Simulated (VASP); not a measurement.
# TaP3 (P6_3/mmc) in VASP: a series of runs, part 2 of 2

VASP 6.6.1. The steps go on from the part before.

## Step 3: Relaxation of cell and atoms, PBE

This run uses another cell than the first one, of 21.25 Å³/atom, 1.321 times its volume.

Input file INCAR:

```
SYSTEM = TaP3
ALGO = Normal
EDIFF = 1E-7
EDIFFG = -0.08
ENCUT = 500
GGA = PE
GGA_COMPAT = .False.
IBRION = 2
ISIF = 3
ISMEAR = 0
LASPH = .True.
LCHARG = .False.
LREAL = .False.
LWAVE = .False.
NELM = 120
NELMIN = 4
NSW = 36
PREC = Accurate
SIGMA = 0.2
```

Input file KPOINTS:

```
k-points
0
Gamma
  3 3 3
  0 0 0
```

Input file POSCAR:

```
TaP3
1.0
    6.2636670900      0.0000000000      0.0000000000
   -3.1318335500      5.4244948200      0.0000000000
    0.0000000000      0.0000000000      5.0043408200
Ta P
2 6
Direct
    0.6666666700      0.3333333300      0.2500000000
    0.3333333300      0.6666666700      0.7500000000
    0.1712471800      0.3424943700      0.2500000000
    0.1712471800      0.8287528200      0.2500000000
    0.6575056300      0.8287528200      0.2500000000
    0.3424943700      0.1712471800      0.7500000000
    0.8287528200      0.1712471800      0.7500000000
    0.8287528200      0.6575056300      0.7500000000
```

Potentials or basis: VASP PAW PBE potentials, release 64 (Ta_pv, P).

Command:

```console
> cat potpaw_PBE.64/Ta_pv/POTCAR potpaw_PBE.64/P/POTCAR > POTCAR
> mpirun -np 1 vasp_std > vasp.out
```

OUTCAR:

```text
SYSTEM = TaP3
   EDIFF = 1E-7
   EDIFFG = -0.08
   ENCUT = 500
   GGA = PE
   IBRION = 2
   ISIF = 3
   ISMEAR = 0
   LASPH = .True.
   LREAL = .False.
   NELM = 120
   NELMIN = 4
   NSW = 36
   PREC = Accurate

 ion  position               nearest neighbor table
   1  0.667  0.333  0.250-   6 3.06   6 3.06   8 3.06   8 3.06   7 3.06   7 3.06   3 3.13   5 3.13
                             4 3.13   4 3.13   3 3.13   5 3.13
   2  0.333  0.667  0.750-   5 3.06   5 3.06   3 3.06   3 3.06   4 3.06   4 3.06   8 3.13   6 3.13
                             7 3.13   7 3.13   8 3.13   6 3.13
   3  0.171  0.342  0.250-   2 3.06   2 3.06   1 3.13   1 3.13
   4  0.171  0.829  0.250-   2 3.06   2 3.06   1 3.13   1 3.13
   5  0.658  0.829  0.250-   2 3.06   2 3.06   1 3.13   1 3.13
   6  0.342  0.171  0.750-   1 3.06   1 3.06   2 3.13   2 3.13
   7  0.829  0.171  0.750-   1 3.06   1 3.06   2 3.13   2 3.13
   8  0.829  0.658  0.750-   1 3.06   1 3.06   2 3.13   2 3.13

  LATTYP: Found a hexagonal cell.
 ALAT       =     6.2636670900
 C/A-ratio  =     0.7989474453
[... 516 lines left out ...]

 number of electron      51.9999996 magnetization

------------------------ aborting loop because EDIFF is reached ----------------------------------------
[... 79 lines left out ...]
--------------------------------------- Ionic step       13  -------------------------------------------

 number of electron      52.0000007 magnetization

 Free energy of the ion-electron system (eV)
  ---------------------------------------------------
  ext. energy  EPLUGINS =         0.00000000
  ---------------------------------------------------
  free energy    TOTEN  =       -54.36637839 eV

  energy without entropy =      -54.27825139  energy(sigma->0) =      -54.32231489

 E-fermi :   8.2959     XC(G=0): -11.4365

 val. band max:        8.2110544919   @ k =   0.0000   0.0000   0.0000
 cond. band min:       8.3597876000   @ k =   0.0000   0.0000   0.3333
 fundamental gap:      0.1487331082
 Fermi energy:         8.2958640651

 k-point     1 :       0.0000    0.0000    0.0000
  band No.  band energies     occupation
      1     -26.8172      2.00000
      2     -26.8172      2.00000
      3     -26.7930      2.00000
      4     -26.7930      2.00000
      5     -26.7318      2.00000
      6     -26.7068      2.00000
[... 228 lines left out ...]
  FREE ENERGIE OF THE ION-ELECTRON SYSTEM (eV)
  ---------------------------------------------------
  free  energy   TOTEN  =       -54.3663783880 eV

  energy  without entropy=      -54.2782513896  energy(sigma->0) =      -54.32231489

 reached required accuracy - stopping structural energy minimisation
```

Run time: 6.8 min. Hardware: 1 thread of Intel Xeon 6975P-C, shared host; peak memory 0.3 GiB.

What came out:

```
Free energy                            : -54.3664 eV
Relaxed volume                         : 16.11 Å³/atom
Relaxed cell                           : a = 5.640 Å, b = 5.640 Å, c = 4.677 Å, α = 90.00°, β = 90.00°, γ = 120.00°
Space group after relaxing (to 0.05 Å) : P6_3/mmc (No. 194)
Energy gained by relaxing              : 717.4 meV/atom
Ionic steps                            : 13
Pressure after relaxing                : 0.1 GPa
Largest force after relaxing           : 0.027 eV/Å
Band gap on the k mesh                 : zero (band 26 reaches 8.36 eV, above the bottom of band 27 at 8.01 eV)
```

Forces in eV/Å, atoms in the order of the input:
```
Ta   0.000  0.000  0.000
Ta   0.000  0.000  0.000
P    0.000 -0.027  0.000
P   -0.023  0.013  0.000
P    0.023  0.013  0.000
P   -0.023 -0.013  0.000
P    0.023 -0.013  0.000
P    0.000  0.027  0.000
```

The path:
| step | energy change (eV) | largest force (eV/Å) | pressure (GPa) | volume (Å³) |
| --- | --- | --- | --- | --- |
| 1 | 0.0000 | 1.4005 | -22.41 | 170.03 |
| 2 | -3.6457 | 0.1078 | 24.59 | 106.87 |
| 3 | -4.7058 | 0.9022 | 0.73 | 122.38 |
| 4 | -4.7043 | 0.8723 | 1.71 | 121.53 |
| 5 | -5.1328 | 1.0962 | 2.22 | 121.01 |
| 6 | -4.4527 | 1.9281 | 10.86 | 118.65 |
| 7 | -5.3803 | 0.8607 | 2.97 | 120.49 |
| 8 | -5.4152 | 0.3792 | 4.18 | 120.04 |
| 9 | -5.4227 | 0.5388 | 3.77 | 120.18 |
| 10 | -5.6105 | 0.0119 | -0.68 | 127.29 |
| 11 | -5.6105 | 0.0104 | -0.69 | 127.31 |
| 12 | -5.7295 | 0.0416 | 0.45 | 129.23 |
| 13 | -5.7395 | 0.0266 | 0.09 | 128.85 |

Final structure:
```yaml
crystal:
  lattice:
    - [5.64019, 0.00000, 0.00000]
    - [-2.82010, 4.88455, 0.00000]
    - [0.00000, 0.00000, 4.67692]
  atoms:
    - { symbol: Ta, position: [0.66667, 0.33333, 0.25000] }
    - { symbol: Ta, position: [0.33333, 0.66667, 0.75000] }
    - { symbol: P, position: [0.19401, 0.38802, 0.25000] }
    - { symbol: P, position: [0.19401, 0.80599, 0.25000] }
    - { symbol: P, position: [0.61198, 0.80599, 0.25000] }
    - { symbol: P, position: [0.38802, 0.19401, 0.75000] }
    - { symbol: P, position: [0.80599, 0.19401, 0.75000] }
    - { symbol: P, position: [0.80599, 0.61198, 0.75000] }
```

Caveat: the k points lie up to 0.45 Å⁻¹ apart in the final cell; the volume moved by over 15 % at a fixed basis, so the end points are rough; spin-orbit coupling is left out, which moves the levels of the heavy elements; the relaxation stopped at a loose force limit of 0.08 eV/Å, so its end isn't a converged minimum.
